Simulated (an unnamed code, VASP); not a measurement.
# TaN in two plane-wave programs

Aim: how closely do two programs agree when they are given the same cell, functional and k mesh? The cell is taken from a series of runs on this material, whose earlier steps may have relaxed, scaled, displaced or heated it; both programs get it as it stands.

Program: the unnamed code. Level of theory: plane waves, with VASP 6.6.1 beside it; BLYP with D3(BJ). Results are calculated unless marked as measured.

**1. Starting point**

It takes space group P-62m (No. 189, hexagonal). Conventional cell: a = 5.196 Å, b = 5.196 Å, c = 2.911 Å, α = 90.00°, β = 90.00°, γ = 120.00°. Ta has 6 N at 2.16 Å nearest. Ta has 3 N at 2.04 Å nearest. Nearest to N lie 5 Ta at 2.04 to 2.16 Å. Farther neighbours and most contacts between anions are not listed.

**2. The unnamed code: relaxation of cell and atoms, BLYP with D3(BJ)**

The unnamed code runs on its default PAW (the set named soft_2) files.

The relaxed volume is the usual yardstick between codes: in a stiff, nearly cubic crystal its relative difference is about their pressure difference at one cell divided by the bulk modulus.

input.yaml reads:

```yaml
crystal:
  lattice:
    - [5.196, 0.0, 0.0]
    - [-2.598, 4.4998679981, 0.0]
    - [0.0, 0.0, 2.911]
  atoms:
    - { symbol: Ta, position: [0.3333333333, 0.6666666667, 0.5] }
    - { symbol: Ta, position: [0.6666666667, 0.3333333333, 0.5] }
    - { symbol: Ta, position: [0.0, 0.0, 0.0] }
    - { symbol: "N", position: [0.39285, 0.0, 0.0] }
    - { symbol: "N", position: [0.60715, 0.60715, 0.0] }
    - { symbol: "N", position: [0.0, 0.39285, 0.0] }
kpoints:
  mp_grid: { grid: [9, 9, 10] }
hamiltonian:
  xc: blyp
  dispersion: d3bj
scf:
  occupations: { method: gaussian, width: 0.1 }
output:
  forces: true
  stress: true
  eigenvalues: true
  write_density: true
  write_potential: true
  elf: true
  volumetric_format: npy
relax:
  adjacent_minimum: "off"
  f_tol: 0.005
  max_steps: 60
  cell: { stress_tol: 0.03 }
```

The run is started by

```console
$ dft run input.yaml --threads 4 --pin off --max-ram 16384MiB --backend cpu --events-out ev --progress --plain --runs-dir out
```

Numbers of over 12 decimals in the logs are rounded to 6 here.

Log:

```text
Engine: dft, aarch64-unknown-linux-gnu
Pseudopotentials: kind: paw
Pseudopotential: Ta, paw, valence charge 13, recommended cutoff 420 eV (normal), Ta.paw
Pseudopotential: N, paw, valence charge 5, recommended cutoff 420 eV (normal), N.paw
Functional definition: BLYP
  parameter beta = 0.0042
  parameter a = 0.04918
  parameter b = 0.132
  parameter c = 0.2533
  parameter d = 0.349
  exchange = b88_x(beta = beta)
  correlation = lyp_c(a = a, b = b, c = c, d = d)
Crystal: 6 atoms, lattice volume = 68.063 Å³
Basis set: ecut = 420 eV, 1287 PW (Γ), exchange–correlation on 72×72×40 points (8 copies of the dense FFT grid, shifted against one another)
Bands: 33, of which v1, the nominal top of the filled ones, is band 27 counted from 1 (26 counted from 0)
Symmetry: 12 space group operations
Space group: P-62m (ITA 189), of the structure as read, at distance tolerance 4.1e-5 Å
k-points: 72 of 810 (time reversal used)
Non-local potential: Ta, projectors of the file, l = 0: 3, l = 1: 2, l = 2: 2, l = 3: 1
Non-local potential: N, projectors of the file, l = 0: 2, l = 1: 2, l = 2: 1
PAW form: soft (Blöchl's): semilocal exchange-correlation on the pseudo side does not see the compensation charge
PAW frozen core: Ta, regenerated for the run's functional, and the local potential with it (the file was generated under x = pbe(κ = 0.804, μ = 0.219515), c = pbe(β = 0.066725))
PAW frozen core: N, regenerated for the run's functional, and the local potential with it (the file was generated under x = pbe(κ = 0.804, μ = 0.219515), c = pbe(β = 0.066725))
PAW one-centre angular grid: Ta, 590 points (default); XC on 64 Gauss nodes
PAW one-centre angular grid: N, 110 points (default); XC on 64 Gauss nodes
Initial density: superposition of atomic densities (neutral atoms: chi_scale 0, normalization atom), corrected by the library's trained network
Initial wavefunctions: pseudopotential atomic-orbital guess
Functional: x = b88, c = lyp
SCF iter   1: F=—  HF=-31037.587808 eV  |F-HF|=—  |Δ(HF+E_count)|=         —  Δρ=2.79e-2  dr2=4.71e-1  ethr=1.77e-3  ⟨swp⟩=5.4  Hψ=9689  notcnv=0
preconditioner: auto → Kerker (q_TF=auto, 2.625 Å⁻¹)  [metal: Δε(μ)=0.015 eV  Ē_g=9.606 eV  σ=0.100 eV  W_gap=0.08  n_scr=26 (ndim 8)  ℏωp=24.7 eV  f_vac=0.000  D(μ)=0.49/eV (n_scr^D=0)]
SCF iter   2: F=—  HF=-31037.478684 eV  |F-HF|=—  |Δ(HF+E_count)|=   1.09e-1  Δρ=6.25e-3  dr2=2.12e-2  ethr=8.72e-4  ⟨swp⟩=2.0  Hψ=4193  notcnv=0  defer=95
SCF iter   3: F=—  HF=-31037.479146 eV  |F-HF|=—  |Δ(HF+E_count)|=   4.61e-4  Δρ=3.51e-3  dr2=6.63e-3  ethr=3.93e-5  ⟨swp⟩=2.1  Hψ=3351  notcnv=0  defer=95
SCF iter   4: F=—  HF=-31037.480617 eV  |F-HF|=—  |Δ(HF+E_count)|=   1.47e-3  Δρ=5.39e-4  dr2=1.17e-4  ethr=1.23e-5  ⟨swp⟩=2.7  Hψ=3858  notcnv=0  defer=95
SCF iter   5: F=—  HF=-31037.480719 eV  |F-HF|=—  |Δ(HF+E_count)|=   1.02e-4  Δρ=1.32e-4  dr2=1.17e-5  ethr=2.16e-7  ⟨swp⟩=2.0  Hψ=3176  notcnv=0  defer=95
SCF iter   6: F=—  HF=-31037.480663 eV  |F-HF|=—  |Δ(HF+E_count)|=   5.58e-5  Δρ=3.32e-5  dr2=6.32e-7  ethr=2.16e-8  ⟨swp⟩=2.0  Hψ=3121  notcnv=0  defer=95
SCF iter   7: F=-31037.480663 eV  HF=-31037.480663 eV  |F-HF|=1.05e-8  |Δ(HF+E_count)|=   3.20e-7  Δρ=6.88e-6  dr2=3.79e-8  ethr=1.85e-10  ⟨swp⟩=14.7  Hψ=17448  notcnv=0
SCF 1 converged in 7 iterations: F = -31037.480663 eV  dr2 = 3.79e-8
  greatest PAW one-centre occupation: 1.000 electrons in one spin orbital (limit 2), on the Ta atom at site 2 (counted from 0), in its partial waves of l = 0
relax step   1: F+E_penalty+E_count = -31037.48066340 eV  Δ(F+E_penalty+E_count) = +0.000e0 eV  max|allowed force component| = 4.499e-2 eV/Å  Δτ_max = 0.0000 Å  P = -0.072 GPa  Ω = 68.063 Å³  (7 SCF iters, dr2 threshold 1.00e-7 eV, accepted)
[...]
relax step   2: F+E_penalty+E_count = -31037.47878696 eV  Δ(F+E_penalty+E_count) = +1.876e-3 eV  max|allowed force component| = 4.093e-2 eV/Å  Δτ_max = 0.0063 Å  P = +0.067 GPa  Ω = 68.095 Å³  energy of the carried Pulay correction = -1.029e-4 eV  (5 SCF iters, dr2 threshold 6.00e-7 eV, rejected (line search))
[...]
relax step   3: F+E_penalty+E_count = -31037.48124126 eV  Δ(F+E_penalty+E_count) = -5.779e-4 eV  max|allowed force component| = 6.822e-3 eV/Å  Δτ_max = 0.0025 Å  P = +0.002 GPa  Ω = 68.070 Å³  energy of the carried Pulay correction = -2.165e-5 eV  (8 SCF iters, accepted)
[...]
relax step   4: F+E_penalty+E_count = -31037.48124430 eV  Δ(F+E_penalty+E_count) = -3.036e-6 eV  max|allowed force component| = 2.260e-3 eV/Å  Δτ_max = 0.0004 Å  P = +0.014 GPa  Ω = 68.070 Å³  energy of the carried Pulay correction = -2.187e-5 eV  (4 SCF iters, dr2 threshold 2.91e-9 eV, accepted)
[...]
relax step   5: F+E_penalty+E_count = -31037.48123654 eV  Δ(F+E_penalty+E_count) = +7.753e-6 eV  max|allowed force component| = 2.262e-3 eV/Å  Δτ_max = 0.0000 Å  P = +0.014 GPa  Ω = 68.070 Å³  stress off target by 2.40e-2 GPa  SCF on the basis re-selected at this cell (its energy is not comparable with the rows above)  (5 SCF iters)
basis re-selected at this cell: Δ(F+E_penalty+E_count) = +7.753e-6 eV, ΔP = +0.000 GPa vs the last step (what re-selecting the basis moved, of the pressure what is left beyond the Pulay correction that the steps carried, after the strain that the cell walked since its last selection, with what the two solves' SCF thresholds leave and, on support functions, any second-order correction that the steps lacked; it is no m [...]
SCF converged after 5 iterations
Free energy (F): -31037.481237 eV
Harris-Foulkes:  -31037.481237 eV  (|F-HF|=3.64e-12)
Internal energy: -31037.478837 eV  (E = F + TS)
E sigma→0 (E₀):  -31037.480037 eV
Entropy (-TS):   -0.002399 eV (-0.400 meV/atom)
Fermi energy:    20.177259 eV
--- Per-component energies (eV) ---
  E_band       = -193.631551
  E_kinetic    = 1504.619701
  E_local      = -2045.444406  (includes V_loc(G=0)·N_el)
  E_nonlocal   = 182.557286
  E_hartree    = 697.027825
  E_xc         = -826.966501
  E_vxc        = -830.683610  (∫ρ·V_xc dr)
  E_paw        = -25663.304811  (= ΣΔE_a)
  E_vpaw       = -398.737080  (= ΣTr[D̂ρ^β])
  E_aug_tail   = 0.000950  (compensation charges beyond the density's cutoff)
  E_ewald      = -4880.502842
  E_disp       = -6.177145  (pairwise vdW)
  E_core_change = 0.711106  (= ΣΔE_core)
  E_smearing   = -0.002399  (= −TS)
  E_closure    = 0.000000  (closes the sum)
  Σ components = -31037.481237   (vs F -31037.481237, Δ=0.00e0)
--- Forces (eV/Å), atoms counted from 1 ---
  atom   1  Ta     0.00000000     0.00000000     0.00000000
  atom   2  Ta    -0.00000000    -0.00000000     0.00000000
  atom   3  Ta    -0.00000000    -0.00000000     0.00000000
  atom   4  N      0.00226172     0.00000000     0.00000000
  atom   5  N     -0.00113086    -0.00195871     0.00000000
  atom   6  N     -0.00113086     0.00195871     0.00000000
  max |Σ_I F_I| component: 9.04e-17 eV/Å
--- Stress (GPa, compression-positive) ---
        0.023956       0.000000       0.000000
        0.000000       0.023956       0.000000
        0.000000       0.000000      -0.006699
  P = ⅓ Tr σ = 0.0137 GPa (0.137 kbar)
--- Band table (eV; the first three rows and the last of 72) ---
  k-point 0: bands = [... 23 lower, 15.9203, 16.8590, 18.2805, 19.2578, 19.2578, 20.8169, 20.8169, 21.9318, ... 2 higher]
  k-point 1: bands = [... 23 lower, 15.3963, 17.2032, 18.7597, 18.8711, 18.8711, 21.3116, 21.3116, 22.0929, ... 2 higher]
  k-point 2: bands = [... 23 lower, 14.9199, 18.2568, 18.4496, 18.4496, 19.8491, 21.6423, 21.6423, 22.1868, ... 2 higher]
  k-point 71: bands = [... 23 lower, 16.1681, 17.6784, 17.6784, 18.6120, 22.6296, 22.6296, 22.6501, 22.8388, ... 2 higher]
--- Relaxed structure (4 steps of the walk, 3 accepted, 1 SCFs on fresh bases) ---
  F+E_penalty+E_count = -31037.48123654 eV   max|allowed force component| = 2.262e-3 eV/Å   (the final SCF, on the basis selected at the relaxed cell)
  cell:  # Å, volume = 68.0699 Å³
    - [5.200455, 0.0, 0.0]
    - [-2.600228, 4.503726, 0.0]
    - [0.0, 0.0, 2.906307]
  atoms:
    - { symbol: Ta, position: [0.333333, 0.666667, 0.5] }
    - { symbol: Ta, position: [0.666667, 0.333333, 0.5] }
    - { symbol: Ta, position: [0, 0, 0.0] }
    - { symbol: N, position: [0.392279, 0, 0.0] }
    - { symbol: N, position: [0.607721, 0.607721, 0.0] }
    - { symbol: N, position: [0.0, 0.392279, 0.0] }
```

Wall time 23 s (4 threads of Arm Neoverse V1, shared host); peak memory 0.45 GiB.

**3. VASP: relaxation of cell and atoms, BLYP with D3(BJ)**

The same cell, functional (in two slightly different forms), mesh and smearing now go to VASP, with its own data sets.

Lines of VASP's logs that name or quote its potential files are left out.

INCAR reads:

```
SYSTEM = TaN
PREC = Accurate
ENCUT = 600
EDIFF = 1E-07
NELM = 120
ISMEAR = 0
SIGMA = 0.1
LREAL = .FALSE.
ALGO = Normal
GGA = B5
ALDAX = 1
AGGAX = 1
AGGAC = 1
ALDAC = 0
IVDW = 12
VDW_S6 = 1
VDW_S8 = 2.6996
VDW_A1 = 0.4298
VDW_A2 = 4.2359
NBANDS = 30
LASPH = .TRUE.
LORBIT = 11
LWAVE = .FALSE.
LCHARG = .FALSE.
ISIF = 3
IBRION = 2
NSW = 80
EDIFFG = -0.005
GGA_COMPAT = .FALSE.
NELMIN = 4
KPAR = 2
```

POSCAR reads:

```
TaN
1.0
    5.1960000000      0.0000000000      0.0000000000
   -2.5980000000      4.4998680000      0.0000000000
    0.0000000000      0.0000000000      2.9110000000
Ta N
3 3
Direct
    0.3333333333      0.6666666667      0.5000000000
    0.6666666667      0.3333333333      0.5000000000
    0.0000000000      0.0000000000      0.0000000000
    0.3928500770      0.0000000000      0.0000000000
    0.6071500737      0.6071500320      0.0000000000
    0.0000000418      0.3928499680      0.0000000000
```

KPOINTS reads:

```
Automatic mesh
0
Gamma
9 9 10
0 0 0
```

Potentials, in the order of the species: Ta_pv and N (PBE family, release 64).

The run is started by

```console
$ mpirun -np 2 vasp_std
```

Log:

```text
[banner, memory and clock lines left out]
running    2 mpi-ranks, on    1 nodes
 distrk:  each k-point on    1 cores,    2 groups
 distr:  one band on    1 cores,    1 groups

 POSCAR found type information on POSCAR TaN
 POSCAR found :  2 types and       6 ions
|                                                                             |
|               ----> ADVICE to this user running VASP <----                  |
|                                                                             |
|     You enforced a specific xc type in the INCAR file but a different       |
|     [... a line on the potential file left out ...]
|     I HOPE YOU KNOW WHAT YOU ARE DOING!                                     |
|                                                                             |

 LDA part: xc-table for (Slater(with rela. corr.)+VWN5), standard interpolation
 POSCAR, INCAR and KPOINTS ok, starting setup
 FFT: planning ... GRIDC
 FFT: planning ... GRID_SOFT
 FFT: planning ... GRID
 WAVECAR not read
 entering main loop
       N       E                     dE             d eps       ncg     rms          rms(c)
DAV:   1     0.491927522767E+03    0.49193E+03   -0.28771E+04  4320   0.186E+03
DAV:   2    -0.394183609929E+02   -0.53135E+03   -0.51195E+03  5016   0.517E+02
DAV:   3    -0.724037580470E+02   -0.32985E+02   -0.32444E+02  5228   0.123E+02
DAV:   4    -0.731445587793E+02   -0.74080E+00   -0.73404E+00  5436   0.178E+01
DAV:   5    -0.731627633356E+02   -0.18205E-01   -0.18185E-01  5346   0.217E+00    0.432E+01
DAV:   6    -0.617965182034E+02    0.11366E+02   -0.70838E+01  5602   0.465E+01    0.177E+01
DAV:   7    -0.616422139847E+02    0.15430E+00   -0.30659E+00  5218   0.105E+01    0.106E+01
DAV:   8    -0.616208257315E+02    0.21388E-01   -0.50087E-01  5392   0.447E+00    0.115E+00
DAV:   9    -0.615971100987E+02    0.23716E-01   -0.81318E-02  5530   0.191E+00    0.446E-01
DAV:  10    -0.615971590877E+02   -0.48989E-04   -0.25106E-02  5666   0.799E-01    0.219E-01
DAV:  11    -0.615969969986E+02    0.16209E-03   -0.71359E-03  5724   0.484E-01    0.741E-02
DAV:  12    -0.615968993750E+02    0.97624E-04   -0.56473E-04  5594   0.142E-01    0.200E-02
DAV:  13    -0.615969033186E+02   -0.39436E-05   -0.59866E-05  6152   0.463E-02    0.864E-03
DAV:  14    -0.615969030385E+02    0.28012E-06   -0.34878E-06  5838   0.117E-02    0.432E-03
DAV:  15    -0.615969031274E+02   -0.88864E-07   -0.16620E-07  3916   0.321E-03
   1 F= -.67773859E+02 E0= -.67772657E+02  d E =-.677739E+02
[...]
2 F= -.67765483E+02 E0= -.67764282E+02  d E =0.837682E-02
[...]
3 F= -.67776360E+02 E0= -.67775159E+02  d E =-.250117E-02
[...]
4 F= -.67776616E+02 E0= -.67775416E+02  d E =-.255780E-03
[...]
5 F= -.67776621E+02 E0= -.67775421E+02  d E =-.260633E-03
 curvature:  -0.40 expect dE=-0.348E-04 dE for cont linesearch -0.169E-10
 trial: gam= 0.12293 g(F)=  0.518E-04 g(S)=  0.360E-04 ort = 0.175E-06 (trialstep = 0.844E+00)
 search vector abs. value=  0.987E-04
 bond charge predicted
       N       E                     dE             d eps       ncg     rms          rms(c)
DAV:   1    -0.616382420217E+02   -0.50946E-03   -0.14125E-02  4338   0.698E-01    0.621E-02
DAV:   2    -0.616382416503E+02    0.37135E-06   -0.24977E-04  5424   0.925E-02    0.382E-02
DAV:   3    -0.616382303000E+02    0.11350E-04   -0.22322E-05  5260   0.319E-02    0.988E-03
DAV:   4    -0.616382306514E+02   -0.35139E-06   -0.54076E-06  5472   0.130E-02    0.573E-03
DAV:   5    -0.616382306069E+02    0.44429E-07   -0.18987E-07  3960   0.315E-03
   6 F= -.67776654E+02 E0= -.67775452E+02  d E =-.327050E-04
 trial-energy change:   -0.000033  1 .order   -0.000032   -0.000074    0.000011
 step:   0.7420(harm=  0.7348)  dis= 0.00076  next Energy=   -67.776654 (dE=-0.334E-04)
 reached required accuracy - stopping structural energy minimisation
```

(Part 1 of 2 ends here.)

[Lines on the potential files, build, host, timing and source positions are cut from VASP's logs without a mark.]

[Logs are printed without paths, hosts, clocks, repeated set-up lines and the standing remarks that a program may print on its own settings, such as how far it seeks lower states.]

[Hosts, paths, dates, database ids (printed as entryN), source tags and the programs' standing remarks are cut or masked in the printed files.]

[VASP runs that did not converge can be left out without a line of their own.]
